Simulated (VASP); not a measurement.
# LaGaNi4 (P-6m2) in VASP: single point with PBEsol

Aim: the single point of LaGaNi4 with PBEsol.

Everything below comes from runs of VASP 6.6.1. Logs are shortened: lines on timing, memory, paths and dates and some standing lists are left out, and cuts for length are marked.

## (1) The cell of the first run

The structure is hexagonal, space group P-6m2 (No. 187). The conventional cell has a = 5.108 Å, b = 5.108 Å, c = 3.828 Å, α = 90.00°, β = 90.00°, γ = 120.00°. Ga (site symmetry -6m2) has 9 Ni at 2.43 to 2.95 Å and 3 La at 2.95 Å within 3.2 Å. Within 3.9 Å of La (site symmetry -6m2) lie 15 Ni at 2.95 to 3.19 Å and 3 Ga at 2.95 Å and 2 La at 3.83 Å. Within 3.2 Å of Ni (site symmetry -6m2) lie 6 Ni at 2.40 Å and 3 Ga at 2.95 Å and 3 La at 2.95 Å. Ni (site symmetry mm2) has 6 Ni at 2.40 to 2.60 Å and 2 Ga at 2.43 Å and 4 La at 3.19 Å within 3.2 Å.

## (2) Single point, PBEsol

INCAR

```
SYSTEM = LaGaNi4
  ALGO = Fast
  EDIFF = 1E-7
  ENCUT = 520
  GGA = PS
  ISIF = 2
  ISMEAR = 0
  LASPH = .True.
  LCHARG = .False.
  LREAL = .False.
  LWAVE = .False.
  NBANDS = 41
  NELM = 100
  PREC = Accurate
  SIGMA = 0.05
```

KPOINTS

```
k-points
0
Gamma
  9 9 8
  0 0 0
```

POSCAR

```
LaGaNi4
1.0
    5.1080520496      0.0000000000      0.0000000000
   -2.5540260248      4.4237028388      0.0000000000
    0.0000000000      0.0000000000      3.8275101347
Ga La Ni
1 1 4
Direct
    0.3333333333      0.6666666667      0.0000000000
    0.0000000000      0.0000000000      0.0000000000
    0.6666666667      0.3333333333      0.0000000000
    0.9939686675      0.4969843338      0.5000000000
    0.5030156662      0.4969843338      0.5000000000
    0.5030156662      0.0060313325      0.5000000000
```

Potentials or basis: VASP PAW PBE potentials, release 64 (Ga_d, La, Ni).

Started as:

```console
cat potpaw_PBE.64/Ga_d/POTCAR potpaw_PBE.64/La/POTCAR potpaw_PBE.64/Ni/POTCAR > POTCAR
mpirun -np 1 vasp_std > vasp.out
```

OUTCAR:

```text
SYSTEM = LaGaNi4
   EDIFF = 1E-7
   ENCUT = 520
   GGA = PS
   ISIF = 2
   ISMEAR = 0
   LASPH = .True.
   LREAL = .False.
   NELM = 100
   PREC = Accurate

 ion  position               nearest neighbor table
   1  0.333  0.667  0.000-   6 2.43   6 2.43   4 2.43   4 2.43   5 2.43   5 2.43   3 2.95   2 2.95
                             3 2.95   2 2.95   2 2.95   3 2.95
   2  0.000  0.000  0.000-   1 2.95   3 2.95   1 2.95   3 2.95   3 2.95   1 2.95   4 3.19   4 3.19
                             6 3.19   6 3.19   5 3.19   5 3.19   5 3.19   5 3.19   4 3.19   4 3.19
   3  0.667  0.333  0.000-   6 2.40   6 2.40   4 2.40   4 2.40   5 2.40   5 2.40   1 2.95   2 2.95
                             1 2.95   2 2.95   2 2.95   1 2.95
   4  0.994  0.497  0.500-   3 2.40   3 2.40   1 2.43   1 2.43   6 2.51   5 2.51   6 2.60   5 2.60
                             2 3.19   2 3.19   2 3.19   2 3.19
   5  0.503  0.497  0.500-   3 2.40   3 2.40   1 2.43   1 2.43   6 2.51   4 2.51   6 2.60   4 2.60
                             2 3.19   2 3.19   2 3.19   2 3.19
   6  0.503  0.006  0.500-   3 2.40   3 2.40   1 2.43   1 2.43   4 2.51   5 2.51   5 2.60   4 2.60
                             2 3.19   2 3.19   2 3.19   2 3.19

  LATTYP: Found a hexagonal cell.
 ALAT       =     5.1080520496
 C/A-ratio  =     0.7493091491

  Lattice vectors:

 A1 = (   5.1080520496,   0.0000000000,   0.0000000000)
 A2 = (  -2.5540260248,   4.4237028388,   0.0000000000)
 A3 = (   0.0000000000,   0.0000000000,   3.8275101347)

Analysis of symmetry for initial positions (statically):
=====================================================================
 Subroutine PRICEL returns:
 Original cell was already a primitive cell.

 Routine SETGRP: Setting up the symmetry group for a
 hexagonal supercell.

 Subroutine GETGRP returns: Found 12 space group operations
 (whereof 12 operations were pure point group operations)
 out of a pool of 24 trial point group operations.

The static configuration has the point symmetry D_3h.

Analysis of symmetry for dynamics (positions and initial velocities):
=====================================================================
 Subroutine PRICEL returns:
 Original cell was already a primitive cell.

 Routine SETGRP: Setting up the symmetry group for a
 hexagonal supercell.

 Subroutine GETGRP returns: Found 12 space group operations
 (whereof 12 operations were pure point group operations)
 out of a pool of 24 trial point group operations.

The dynamic configuration has the point symmetry D_3h.

 Subroutine INISYM returns: Found 12 space group operations
 (whereof 12 operations are pure point group operations),
 and found     1 'primitive' translations

----------------------------------------------------------------------------------------

                                     Primitive cell

  volume of cell :      86.4883

  direct lattice vectors                    reciprocal lattice vectors
     5.108052050  0.000000000  0.000000000     0.195769344  0.113027484  0.000000000
    -2.554026025  4.423702839  0.000000000     0.000000000  0.226054967  0.000000000
     0.000000000  0.000000000  3.827510135     0.000000000  0.000000000  0.261266454

  length of vectors
     5.108052050  5.108052050  3.827510135     0.226054967  0.226054967  0.261266454

  position of ions in fractional coordinates (direct lattice)
     0.333333333  0.666666667  0.000000000
     0.000000000  0.000000000  0.000000000
     0.666666667  0.333333333  0.000000000
     0.993968667  0.496984334  0.500000000
     0.503015666  0.496984334  0.500000000
     0.503015666  0.006031333  0.500000000

  ion indices of the primitive-cell ions
   primitive index   ion index
                 1           1
                 2           2
                 3           3
                 4           4
                 5           5
                 6           6

----------------------------------------------------------------------------------------

 KPOINTS: k-points

Automatic generation of k-mesh.
 Grid dimensions read from file:
 generate k-points for:    9    9    8

 Generating k-lattice:

  Cartesian coordinates                     Fractional coordinates (reciprocal lattice)
     0.021752149  0.012558609  0.000000000     0.111111111 -0.000000000  0.000000000
     0.000000000  0.025117219  0.000000000     0.000000000  0.111111111  0.000000000
     0.000000000  0.000000000  0.032658307     0.000000000  0.000000000  0.125000000

  Length of vectors
     0.025117219  0.025117219  0.032658307

  Shift w.r.t. Gamma in fractional coordinates (k-lattice)
     0.000000000  0.000000000  0.000000000

 Subroutine IBZKPT returns following result:
 ===========================================

 Found     60 irreducible k-points:

 Following reciprocal coordinates:
            Coordinates               Weight
  0.000000  0.000000  0.000000      1.000000
  0.111111 -0.000000  0.000000      6.000000
  0.222222 -0.000000  0.000000      6.000000
  0.333333 -0.000000  0.000000      6.000000
  0.444444 -0.000000  0.000000      6.000000
  0.111111  0.111111  0.000000      6.000000
[... 16 lines left out ...]
  0.333333  0.222222  0.125000     24.000000
  0.333333  0.333333  0.125000      4.000000
 [... further k-points ...]
   k-points           NKPTS =     60   k-points in BZ     NKDIM =     60   number of bands    NBANDS=     41
   number of dos      NEDOS =    301   number of ions     NIONS =      6
   total plane-waves  NPLWV =  44800
   dimension x,y,z NGX =    40 NGY =   40 NGZ =   28
   dimension x,y,z NGXF=    80 NGYF=   80 NGZF=   56
   ions per type =               1   1   4
   NGX,Y,Z   is equivalent  to a cutoff of  13.02, 13.02, 12.16 a.u.
   NGXF,Y,Z  is equivalent  to a cutoff of  26.04, 26.04, 24.32 a.u.
 SYSTEM =  LaGaNi4
   PREC   = accura    normal or accurate (medium, high low for compatibility)
   ISTART =      0    job   : 0-new  1-cont  2-samecut
   ICHARG =      2    charge: 1-file 2-atom 10-const
   ISPIN  =      1    spin polarized calculation?
   LNONCOLLINEAR =      F non collinear calculations
   LSORBIT =      F    spin-orbit coupling
   LASPH  =      T    aspherical Exc in radial PAW
   ENCUT  =  520.0 eV  38.22 Ry    6.18 a.u.   9.50  9.50  7.12*2*pi/ulx,y,z
   NELM   =    100;   NELMIN=  2; NELMDL= -5     # of ELM steps
   EDIFF  = 0.1E-06   stopping-criterion for ELM
   LREAL  =      F    real-space projection
   EDIFFG = 0.1E-05   stopping-criterion for IOM
   NSW    =      0    number of steps for IOM
   IBRION =     -1    ionic relax: 0-MD 1-quasi-New 2-CG
   NFREE  =      0    steps in history (QN), initial steepest desc. (CG)
   ISIF   =      2    stress and relaxation
   ISYM   =      2    0-nonsym 1-usesym 2-fastsym
   POTIM  = 0.5000    time-step for ionic-motion
   TEBEG  =    0.0;   TEEND  =   0.0 temperature during run
   PSTRESS=    0.0 pullay stress
   NELECT =      64.0000    total number of electrons
   NUPDOWN=      -1.0000    fix difference up-down
   EMIN   =  10.00;   EMAX   =-10.00  energy-range for DOS
   EFERMI =   0.00;   METHOD = LEGACY
   ISMEAR =     0;   SIGMA  =   0.05  broadening in eV -4-tet -1-fermi 0-gaus
   EFERMI_NEDOS =   21; number of points for ismear=-14 and -15
   IALGO  =     68    algorithm
   IMIX   =      4    mixing-type and parameters
     AMIX     =   0.40;   BMIX     =  1.00
     AMIX_MAG =   1.60;   BMIX_MAG =  1.00
  volume/ion in A,a.u.               =      14.41        97.28
  Fermi-wavevector in a.u.,A,eV,Ry     =   1.480752  2.798215 29.832489  2.192626
  Thomas-Fermi vector in A             =   2.594747
   LORBIT       =      0    0 simple, 1 ext, 2 COOP (PROOUT), +10 PAW based schemes
   GGA     = PS    functional components
   LHFCALC =     F    Hartree Fock is set to
   AEXX    =    0.0000 exact exchange contribution
   IVDW    =     0    specifies the selected vdW correction
   LEPSILON=     F    determine dielectric tensor
   LRPA    =     F    only Hartree local field effects (RPA)
 non-spin polarized calculation
 RMM-DIIS sequential band-by-band and
 Gauss-broadening in eV      SIGMA  =   0.05
  energy-cutoff  :      520.00
  volume of cell :       86.49
 maximum number of plane-waves:      2390
 NGX is ok and might be reduce to    40
   NGX = 19   NGY = 19   NGZ = 15

 number of electron      64.0000057 magnetization

 Free energy of the ion-electron system (eV)
  ---------------------------------------------------
  ext. energy  EPLUGINS =         0.00000000
  ---------------------------------------------------
  free energy    TOTEN  =       -35.77933897 eV

  energy without entropy =      -35.77666989  energy(sigma->0) =      -35.77800443

 E-fermi :   9.2241     XC(G=0): -12.4016

 val. band max:        9.2069522302   @ k =   0.1111  -0.0000   0.3750
 cond. band min:       9.2884750317   @ k =   0.2222   0.1111   0.1250
 fundamental gap:      0.0815228015
 Fermi energy:         9.2241392834

 k-point     1 :       0.0000    0.0000    0.0000
  band No.  band energies     occupation
      1     -22.6943      2.00000
      2      -6.7809      2.00000
      3      -6.7809      2.00000
      4      -6.1697      2.00000
      5      -5.3087      2.00000
      6      -5.3052      2.00000
[... 33 lines left out ...]
     40      12.2114      0.00000
     41      12.6538      0.00000

 k-point     2 :       0.1111   -0.0000    0.0000
  band No.  band energies     occupation
      1     -22.6935      2.00000
      2      -6.7980      2.00000
      3      -6.7786      2.00000
      4      -6.1722      2.00000
      5      -5.3105      2.00000
      6      -5.3053      2.00000
[... 33 lines left out ...]
     40      12.2252      0.00000
     41      12.5474      0.00000

 k-point     3 :       0.2222   -0.0000    0.0000
  band No.  band energies     occupation
      1     -22.6916      2.00000
      2      -6.8401      2.00000
      3      -6.7728      2.00000
      4      -6.1785      2.00000
      5      -5.3186      2.00000
      6      -5.3054      2.00000
[... 33 lines left out ...]
     40      12.2600      0.00000
     41      12.4280      0.00000

 k-point     4 :       0.3333   -0.0000    0.0000
  band No.  band energies     occupation
      1     -22.6895      2.00000
      2      -6.8862      2.00000
      3      -6.7660      2.00000
      4      -6.1856      2.00000
      5      -5.3377      2.00000
      6      -5.3055      2.00000
[... 825 lines left out ...]
     40      12.2389      0.00000
     41      12.3318      0.00000

 k-point    23 :       0.3333    0.2222    0.1250
  band No.  band energies     occupation
      1     -22.6795      2.00000
      2      -6.8683      2.00000
      3      -6.7835      2.00000
      4      -6.2995      2.00000
      5      -5.3531      2.00000
      6      -5.3245      2.00000
[... 33 lines left out ...]
     40      12.1959      0.00000
     41      12.4051      0.00000

 k-point    24 :       0.3333    0.3333    0.1250
  band No.  band energies     occupation
      1     -22.6792      2.00000
      2      -6.8525      2.00000
      3      -6.8044      2.00000
      4      -6.3001      2.00000
      5      -5.3516      2.00000
      6      -5.3385      2.00000
[... 33 lines left out ...]
     40      12.2608      0.00000
     41      12.3204      0.00000

 [... further k-points ...]

------------------------ aborting loop because EDIFF is reached ----------------------------------------

  FORCE on cell =-STRESS in cart. coord.  units (eV):
  Direction    XX          YY          ZZ          XY          YZ          ZX
  --------------------------------------------------------------------------------------
  -------------------------------------------------------------------------------------
  Total        0.0514869      0.0514869      0.0462411      0.0000000     -0.0000000      0.0000000
  in kB        0.9537828      0.9537828      0.8566061      0.0000000     -0.0000000      0.0000000
  external PRESSURE =       0.9213906 kB  Pullay stress =       0.0000000 kB

 VOLUME and BASIS-vectors are now :
 -----------------------------------------------------------------------------
  energy-cutoff  :      520.00
  volume of cell :       86.49
      direct lattice vectors                 reciprocal lattice vectors
     5.108052050  0.000000000  0.000000000     0.195769344  0.113027484  0.000000000
    -2.554026025  4.423702839  0.000000000     0.000000000  0.226054967  0.000000000
     0.000000000  0.000000000  3.827510135     0.000000000  0.000000000  0.261266454

 POSITION                                       TOTAL-FORCE (eV/Angst)
 -----------------------------------------------------------------------------------
     -0.00000      2.94914      0.00000         0.000000      0.000000     -0.000000
      0.00000      0.00000      0.00000         0.000000      0.000000     -0.000000
      2.55403      1.47457      0.00000         0.000000      0.000000     -0.000000
      3.80793      2.19851      1.91376        -0.008819     -0.005092      0.000000
      1.30012      2.19851      1.91376         0.008819     -0.005092      0.000000
      2.55403      0.02668      1.91376         0.000000      0.010184     -0.000000
 -----------------------------------------------------------------------------------
    total drift:                               -0.000002      0.000001     -0.000000

  FREE ENERGIE OF THE ION-ELECTRON SYSTEM (eV)
  ---------------------------------------------------
  free  energy   TOTEN  =       -35.7793389667 eV

  energy  without entropy=      -35.7766698945  energy(sigma->0) =      -35.77800443
```

It took 16 min on 1 thread of Intel Xeon Platinum 8559C (Emerald Rapids), shared host; peak memory 0.38 GiB.

Results:

| Quantity | Value |
| --- | --- |
| Free energy | -35.7793 eV |
| Pressure | 0.1 GPa |
| Largest force | 0.010 eV/Å |
| Band gap on the k mesh | zero (bands 32 and 33 overlap by 1.14 eV) |

Forces on the atoms (eV/Å):
```
Ga   0.000  0.000  0.000
La   0.000  0.000  0.000
Ni   0.000  0.000  0.000
Ni  -0.009 -0.005  0.000
Ni   0.009 -0.005  0.000
Ni   0.000  0.010  0.000
```

Caveat: the PAW data sets were made with another functional, which shifts forces and pressure a little; spin-orbit coupling is left out, which moves the levels of the heavy elements. Spin polarisation is off, so any magnetic state and its effect on volume and gap are missing.

The gap in the log of VASP goes by the Fermi energy; the results here count the filled bands.